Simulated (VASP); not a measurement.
# Driving VASP from ASE on CoPdO2, part 4 of 5

Do ASE scripts that read CoPdO2 from different structure formats give one answer, and do several routes find one equilibrium volume? All runs use PBEsol. Left out of this account: 1 further run (self-consistent run: a reference on another mesh). The start is a computed cell from the Materials Project.

VASP 6.6.1, plane waves and PAW; the level of theory is named at each step.

So far. Step 3 (Total energy, forces and stress (PBEsol, through ASE) …): The energy lies -4.85 meV an atom from the first script, since this cell and mesh sample the zone at other points. Step 4 (Full relaxation (PBEsol, through ASE)): It ends with a largest force of 0.001 eV/Å and a pressure of 0.00 GPa.

### Step 5. Equation of state by an ASE loop (PBEsol)

Level of this step: PBEsol, spin-polarised from a ferromagnetic start (one magnetic atom a cell); plane waves and PAW (Co, Pd, O) (VASP).

An ASE loop scales the volume and fits the energies, which gives the bulk modulus from energies alone.

run.py

```python
import numpy as np
from ase.calculators.vasp import Vasp
from ase.io import read
from ase.eos import EquationOfState
from ase.units import GPa

atoms = read('CoPdO2.cif')

calc = Vasp(
    xc='pbesol',
    pp='PBE',
    prec='Accurate',
    encut=520,
    ediff=1e-06,
    nelm=100,
    ismear=-1,
    sigma=0.05,
    lreal=False,
    algo='Normal',
    nbands=25,
    ispin=2,
    lasph=True,
    lmaxmix=4,
    lorbit=11,
    lwave=False,
    lcharg=False,
    kpar=4,
    isif=2,
    pp_version='64',
    setups={'Co': '', 'Pd': '', 'O': ''},
    kpts=(12, 12, 12),
    gamma=True,
    txt='vasp.out',
    magmom=[2.0, 0.0, 0.0, 0.0],
)
atoms.calc = calc

cell, volumes, energies = atoms.get_cell(), [], []
for x in [0.94, 0.96, 0.98, 1.0, 1.02, 1.04, 1.06]:
    atoms.set_cell(cell * x ** (1 / 3), scale_atoms=True)
    volumes.append(atoms.get_volume())
    energies.append(atoms.get_potential_energy())
    print(f"{x:.2f}  V = {volumes[-1]:.4f} A^3  E = {energies[-1]:.6f} eV")
v0, e0, b0 = EquationOfState(volumes, energies, eos="birchmurnaghan").fit()
print(f"V0 = {v0:.4f} A^3  E0 = {e0:.6f} eV  B0 = {b0 / GPa:.2f} GPa")
```

CoPdO2.cif

```cif
data_CoPdO2
_cell_length_a 2.86337981
_cell_length_b 2.86337981
_cell_length_c 6.18288149
_cell_angle_alpha 103.38876018
_cell_angle_beta 103.38876018
_cell_angle_gamma 60.00000000
_space_group_name_H-M_alt 'P1'
_space_group_name_Hall 'P 1'
_space_group_IT_number 1
loop_
_space_group_symop_operation_xyz
'x,y,z'
loop_
_atom_site_label
_atom_site_type_symbol
_atom_site_symmetry_multiplicity
_atom_site_Wyckoff_symbol
_atom_site_fract_x
_atom_site_fract_y
_atom_site_fract_z
_atom_site_occupancy
Co1 Co 1 a 0.5000000000 0.5000000000 0.5000000000 1
Pd1 Pd 1 a 0.0000000000 0.0000000000 0.0000000000 1
O1 O 1 a 0.8875240000 0.8875240000 0.6625720000 1
O2 O 1 a 0.1124760000 0.1124760000 0.3374280000 1
```

Potentials, in the order of the species: Co, Pd and O (PBE family, release 64).

Run with:

```sh
export ASE_VASP_COMMAND="mpirun -np 4 vasp_std"
python run.py
```

What it wrote:

```text
0.94  V = 39.7649 A^3  E = -27.745447 eV
0.96  V = 40.6110 A^3  E = -27.751993 eV
0.98  V = 41.4571 A^3  E = -27.732483 eV
1.00  V = 42.3031 A^3  E = -27.689858 eV
1.02  V = 43.1492 A^3  E = -27.626912 eV
1.04  V = 43.9952 A^3  E = -27.545987 eV
1.06  V = 44.8413 A^3  E = -27.449221 eV
V0 = 40.3866 A^3  E0 = -27.752945 eV  B0 = 243.59 GPa
```

Run time: 19 min. Hardware: 4 MPI ranks of AMD EPYC 7R43, shared host; peak memory 1.7 GiB; 74 min of CPU time.

The INCAR that ASE wrote:

```
ENCUT = 520.000000
SIGMA = 0.050000
EDIFF = 1.00e-06
ALGO = Normal
GGA = PS
PREC = Accurate
ISIF = 2
ISMEAR = -1
ISPIN = 2
KPAR = 4
LMAXMIX = 4
LORBIT = 11
NBANDS = 25
NELM = 100
MAGMOM = 1*2.0000 3*0.0000
LASPH = .TRUE.
LCHARG = .FALSE.
LWAVE = .FALSE.
LREAL = .FALSE.
```

The KPOINTS that ASE wrote:

```
KPOINTS created by Atomic Simulation Environment
0
Gamma
12 12 12
0 0 0
```

VASP's own log, vasp.out (the last of its runs):

```text
[banner, memory and clock lines left out]
running    4 mpi-ranks, on    1 nodes
 distrk:  each k-point on    1 cores,    4 groups
 distr:  one band on    1 cores,    1 groups

 POSCAR found type information on POSCAR CoPdO
 POSCAR found :  3 types and       4 ions
 [... a notice as in an earlier step ...]

 LDA part: xc-table for (Slater+PW92), standard interpolation
 POSCAR, INCAR and KPOINTS ok, starting setup
 FFT: planning ... GRIDC
 FFT: planning ... GRID_SOFT
 FFT: planning ... GRID
 WAVECAR not read
 WARNING: random wavefunctions but no delay for mixing, default for NELMDL
 entering main loop
       N       E                     dE             d eps       ncg     rms          rms(c)
DAV:   1     0.238444991528E+03    0.23844E+03   -0.14604E+04 18924   0.134E+03
DAV:   2    -0.142613588546E+02   -0.25271E+03   -0.22587E+03 20195   0.326E+02
DAV:   3    -0.330624656004E+02   -0.18801E+02   -0.18195E+02 22862   0.997E+01
DAV:   4    -0.333676963003E+02   -0.30523E+00   -0.30475E+00 21891   0.129E+01
DAV:   5    -0.333750881670E+02   -0.73919E-02   -0.73909E-02 24855   0.201E+00    0.275E+01
DAV:   6    -0.639910180578E+02   -0.30616E+02   -0.21036E+02 23723   0.153E+02    0.755E+01
DAV:   7    -0.345459769110E+02    0.29445E+02   -0.23779E+01 25929   0.721E+01    0.299E+01
DAV:   8    -0.278689850924E+02    0.66770E+01   -0.15103E+01 24671   0.103E+02    0.919E+00
DAV:   9    -0.277801721931E+02    0.88813E-01   -0.39213E+00 24013   0.161E+01    0.727E+00
DAV:  10    -0.274324189615E+02    0.34775E+00   -0.61890E-01 25354   0.128E+01    0.240E+00
DAV:  11    -0.274562339462E+02   -0.23815E-01   -0.13074E-01 21249   0.267E+00    0.132E+00
DAV:  12    -0.274554093796E+02    0.82457E-03   -0.10032E-02 26485   0.147E+00    0.881E-01
DAV:  13    -0.274554221178E+02   -0.12738E-04   -0.43052E-03 25369   0.124E+00    0.191E-01
DAV:  14    -0.274556349710E+02   -0.21285E-03   -0.13493E-03 26514   0.332E-01    0.116E-01
DAV:  15    -0.274555676941E+02    0.67277E-04   -0.15832E-04 28011   0.182E-01    0.514E-02
DAV:  16    -0.274555873405E+02   -0.19646E-04   -0.84762E-05 28571   0.129E-01    0.478E-02
DAV:  17    -0.274555705171E+02    0.16823E-04   -0.15123E-05 26594   0.703E-02    0.204E-02
DAV:  18    -0.274555684331E+02    0.20840E-05   -0.54517E-06 23693   0.260E-02    0.890E-03
DAV:  19    -0.274555679150E+02    0.51815E-06   -0.58762E-07 10007   0.144E-02
   1 F= -.27455568E+02 E0= -.27449221E+02  d E =-.126944E-01  mag=    -0.0000
```

Parts of OUTCAR (step 5):

```text
   ENCUT  =  520.0 eV  38.22 Ry    6.18 a.u.   5.43  5.43 11.72*2*pi/ulx,y,z

   NELECT =      31.0000    total number of electrons

 E-fermi :   6.4823

 spin component 1
 k-point     1 :       0.0000    0.0000    0.0000
  band No.  band energies     occupation
    ...
     12       4.9731      1.00000
     13       4.9731      1.00000
     14       5.1926      1.00000
     15       5.1926      1.00000
     16       5.6461      1.00000
     17       8.3388      0.00000
     18       8.3388      0.00000
     19       8.9722      0.00000
     20      12.6527      0.00000
     21      15.0739      0.00000
    ...

 k-point     2 :       0.0833    0.0000   -0.0000
  band No.  band energies     occupation
    ...
     12       4.8767      1.00000
     13       4.9689      1.00000
     14       5.2812      1.00000
     15       5.3743      1.00000
     16       5.6696      1.00000
     17       8.1730      0.00000
     18       8.2830      0.00000
     19       9.1017      0.00000
     20      12.9770      0.00000
     21      15.2549      0.00000
    ...

  Total       -5.1472650     -5.1472650     -6.3870527     -0.0000000      0.0000000      0.0000000
  in kB     -183.9114826   -183.9114826   -228.2090268     -0.0000000      0.0000001      0.0000001
  external PRESSURE =    -198.6773307 kB  Pullay stress =       0.0000000 kB

 POSITION                                       TOTAL-FORCE (eV/Angst)
 -----------------------------------------------------------------------------------
      1.45977      0.84280      3.03731        -0.000000     -0.000000      0.000000
      0.00000      0.00000      0.00000         0.000000      0.000000      0.000000
      2.91954      1.68560      4.02487         0.000000      0.000000     -0.401833
     -0.00000     -0.00000      2.04975        -0.000000     -0.000000      0.401833
 -----------------------------------------------------------------------------------
    total drift:                                0.000000      0.000000     -0.000000

  FREE ENERGIE OF THE ION-ELECTRON SYSTEM (eV)
  ---------------------------------------------------
  free  energy   TOTEN  =       -27.4555679150 eV

  energy  without entropy=      -27.4428735368  energy(sigma->0) =      -27.44922073

 magnetization (x)
# of ion       s       p       d       tot
------------------------------------------
    1       -0.000   0.000  -0.000  -0.000
    2        0.000   0.000   0.000   0.000
    3       -0.000   0.000   0.000   0.000
    4       -0.000   0.000   0.000   0.000
--------------------------------------------------
tot          0.000   0.000  -0.000  -0.000

[... 3 parts as in an earlier step ...]

[... 18 further parts left out ...]
```

The cell holds one magnetic atom, so no antiferromagnetic order fits into it.

This step gave:

| Property | Result |
| --- | --- |
| bulk modulus | 243.6 GPa |
| equilibrium volume of the fit | 10.10 Å³/atom |

The fitted volume lies +0.17 % from the relaxed one.

### Step 6. BFGS in ASE (PBEsol)

Here ASE drives the relaxation and calls VASP for forces and stress at each step.

run.py

```python
import numpy as np
from ase.calculators.vasp import Vasp
from ase import Atoms
from ase.optimize import BFGS
from ase.filters import FrechetCellFilter

atoms = Atoms(['Co', 'Pd', 'O', 'O'],
              cell=[[1.43168991, 2.47975966, 0.0], [-1.43168991, 2.47975966, 0.0], [0.0, -1.65317311, 5.95777158]],
              scaled_positions=[[0.5, 0.5, 0.5], [0.0, 0.0, 0.0], [0.887524, 0.887524, 0.662572], [0.112476, 0.112476, 0.337428]],
              pbc=True)

calc = Vasp(
    xc='pbesol',
    pp='PBE',
    prec='Accurate',
    encut=520,
    ediff=1e-06,
    nelm=100,
    ismear=-1,
    sigma=0.05,
    lreal=False,
    algo='Normal',
    nbands=25,
    ispin=2,
    lasph=True,
    lmaxmix=4,
    lorbit=11,
    lwave=False,
    lcharg=False,
    kpar=4,
    isif=2,
    pp_version='64',
    setups={'Co': '', 'Pd': '', 'O': ''},
    kpts=(12, 12, 12),
    gamma=True,
    txt='vasp.out',
    magmom=[2.0, 0.0, 0.0, 0.0],
)
atoms.calc = calc

BFGS(FrechetCellFilter(atoms)).run(fmax=0.02, steps=30)
print("cell (A, degrees):", np.round(atoms.cell.cellpar(), 4))
print("volume (A^3):", round(atoms.get_volume(), 4))
print("energy (eV):", round(atoms.get_potential_energy(), 6))
print("Fermi level (eV):", round(calc.get_fermi_level(), 4))
print("forces (eV/A):")
print(np.round(atoms.get_forces(), 4))
print("stress (GPa, Voigt, tension positive):", np.round(atoms.get_stress() * 160.21766, 3))
print("magnetic moment (muB):", round(atoms.get_magnetic_moment(), 3))
```

What it wrote:

```text
Step     Time          Energy          fmax
BFGS:    0 --:--:--      -27.696029        0.740083
BFGS:    1 --:--:--      -27.715005        0.624914
BFGS:    2 --:--:--      -27.755450        0.283510
BFGS:    3 --:--:--      -27.757244        0.182489
BFGS:    4 --:--:--      -27.758692        0.070766
BFGS:    5 --:--:--      -27.758801        0.068811
BFGS:    6 --:--:--      -27.759449        0.016778
cell (A, degrees): [  2.8138   2.8138   6.0984 103.3383 103.3383  60.    ]
volume (A^3): 40.3038
energy (eV): -27.753479
Fermi level (eV): 8.1454
forces (eV/A):
[[ 0.    -0.     0.   ]
 [-0.    -0.     0.   ]
 [-0.     0.    -0.017]
 [-0.    -0.     0.017]]
stress (GPa, Voigt, tension positive): [ 0.016  0.016 -0.214  0.    -0.    -0.   ]
magnetic moment (muB): 0.0
```

The job ended after 25 min (4 MPI ranks; peak memory 1.6 GiB).

ASE turned this into the INCAR:

```
ENCUT = 520.000000
SIGMA = 0.050000
EDIFF = 1.00e-06
ALGO = Normal
GGA = PS
PREC = Accurate
ISIF = 2
ISMEAR = -1
ISPIN = 2
KPAR = 4
LMAXMIX = 4
LORBIT = 11
NBANDS = 25
NELM = 100
MAGMOM = 1*2.0000 3*0.0000
LASPH = .TRUE.
LCHARG = .FALSE.
LWAVE = .FALSE.
LREAL = .FALSE.
```

The KPOINTS that ASE wrote:

```
KPOINTS created by Atomic Simulation Environment
0
Gamma
12 12 12
0 0 0
```

VASP's own log, vasp.out (the last of its runs):

```text
[... set-up lines as in an earlier step ...]
 entering main loop
       N       E                     dE             d eps       ncg     rms          rms(c)
DAV:   1     0.243685678346E+03    0.24369E+03   -0.14736E+04 18956   0.137E+03
DAV:   2    -0.144982573201E+02   -0.25818E+03   -0.23143E+03 20233   0.336E+02
DAV:   3    -0.327183115279E+02   -0.18220E+02   -0.17659E+02 22771   0.101E+02
DAV:   4    -0.330031171148E+02   -0.28481E+00   -0.28436E+00 22093   0.126E+01
DAV:   5    -0.330102511015E+02   -0.71340E-02   -0.71332E-02 24345   0.200E+00    0.309E+01
DAV:   6    -0.578604456226E+02   -0.24850E+02   -0.15616E+02 23927   0.149E+02    0.761E+01
DAV:   7    -0.331882847651E+02    0.24672E+02   -0.20762E+01 25958   0.762E+01    0.276E+01
DAV:   8    -0.282269296069E+02    0.49614E+01   -0.12696E+01 24160   0.104E+02    0.106E+01
DAV:   9    -0.280422337974E+02    0.18470E+00   -0.31161E+00 23565   0.148E+01    0.713E+00
DAV:  10    -0.277577242811E+02    0.28451E+00   -0.38525E-01 27237   0.104E+01    0.259E+00
DAV:  11    -0.277578794524E+02   -0.15517E-03   -0.10420E-01 23061   0.286E+00    0.117E+00
DAV:  12    -0.277594775946E+02   -0.15981E-02   -0.60755E-03 26680   0.943E-01    0.371E-01
DAV:  13    -0.277595532932E+02   -0.75699E-04   -0.95837E-04 25409   0.312E-01    0.150E-01
DAV:  14    -0.277594651464E+02    0.88147E-04   -0.17363E-04 26130   0.119E-01    0.760E-02
DAV:  15    -0.277594486384E+02    0.16508E-04   -0.64730E-05 28781   0.124E-01    0.255E-02
DAV:  16    -0.277594502523E+02   -0.16140E-05   -0.10761E-05 24828   0.299E-02    0.145E-02
DAV:  17    -0.277594489831E+02    0.12693E-05   -0.26615E-06 17403   0.323E-02    0.786E-03
DAV:  18    -0.277594490989E+02   -0.11585E-06   -0.97376E-07 11082   0.705E-03
   1 F= -.27759449E+02 E0= -.27753479E+02  d E =-.119406E-01  mag=     0.0000
```

From OUTCAR (step 6):

```text
   ENCUT  =  520.0 eV  38.22 Ry    6.18 a.u.   5.23  5.23 11.34*2*pi/ulx,y,z

   NELECT =      31.0000    total number of electrons

 E-fermi :   8.1454

 spin component 1
 k-point     1 :       0.0000    0.0000    0.0000
  band No.  band energies     occupation
    ...
     12       6.3158      1.00000
     13       6.3158      1.00000
     14       6.5622      1.00000
     15       6.5622      1.00000
     16       7.0709      1.00000
     17      10.2049      0.00000
     18      10.2049      0.00000
     19      11.0870      0.00000
     20      14.3855      0.00000
     21      17.5862      0.00000
    ...

 k-point     2 :       0.0833   -0.0000    0.0000
  band No.  band energies     occupation
    ...
     12       6.2141      1.00000
     13       6.3208      1.00000
     14       6.6514      1.00000
     15       6.7708      1.00000
     16       7.1009      1.00000
     17      10.0191      0.00000
     18      10.1390      0.00000
     19      11.2027      0.00000
     20      14.7528      0.00000
     21      17.7811      0.00000
    ...

  Total       -0.0041141     -0.0041141      0.0537507      0.0000000     -0.0000000      0.0000000
  in kB       -0.1635459     -0.1635458      2.1367261      0.0000000     -0.0000000      0.0000000
  external PRESSURE =       0.6032115 kB  Pullay stress =       0.0000000 kB

 POSITION                                       TOTAL-FORCE (eV/Angst)
 -----------------------------------------------------------------------------------
      0.00000      1.62454      2.93901         0.000000     -0.000000      0.000000
      0.00000      0.00000      0.00000        -0.000000     -0.000000      0.000000
      0.00000      3.24909      3.89479        -0.000000      0.000000     -0.017006
      0.00000     -0.00000      1.98322        -0.000000     -0.000000      0.017006
 -----------------------------------------------------------------------------------
    total drift:                               -0.000000      0.000000     -0.000000

  FREE ENERGIE OF THE ION-ELECTRON SYSTEM (eV)
  ---------------------------------------------------
  free  energy   TOTEN  =       -27.7594490989 eV

  energy  without entropy=      -27.7475084949  energy(sigma->0) =      -27.75347880

 magnetization (x)
# of ion       s       p       d       tot
------------------------------------------
    1       -0.000  -0.000   0.000   0.000
    2       -0.000  -0.000   0.000  -0.000
    3        0.000  -0.000   0.000  -0.000
    4        0.000  -0.000   0.000  -0.000
--------------------------------------------------
tot         -0.000  -0.000   0.000   0.000

[... 3 parts as in an earlier step ...]

[... 18 further parts left out ...]
```

Numbers from this step:

| Property | Result |
| --- | --- |
| optimizer steps | 6 |
| volume after bfgs | 10.08 Å³/atom |

### Step 7. The runs together

| run | atoms | mesh | energy (eV/atom) | pressure (GPa) |
| --- | --- | --- | --- | --- |
| ASE, structure read from a POSCAR | 4 | 12×12×12 | -6.92246 | -10.250 |
| ASE, structure read from a CIF with its space group | 12 | 9×9×2 | -6.92731 | -10.524 |

(Continued in part 5 of 5.)

[Lines on the potential files, build, host, timing and source positions are cut from VASP's logs without a mark.]

[Logs are printed without paths, hosts, clocks, repeated set-up lines and the standing remarks that a program may print on its own settings, such as how far it seeks lower states.]

[Hosts, paths, dates, database ids (printed as entryN), source tags and the programs' standing remarks are cut or masked in the printed files.]

[A measured line is paired with the nearest computed mode of its activity, which favours agreement.]

[In band tables of VASP the shares of atoms and orbitals are scaled to a sum of 1 inside the atoms' spheres.]
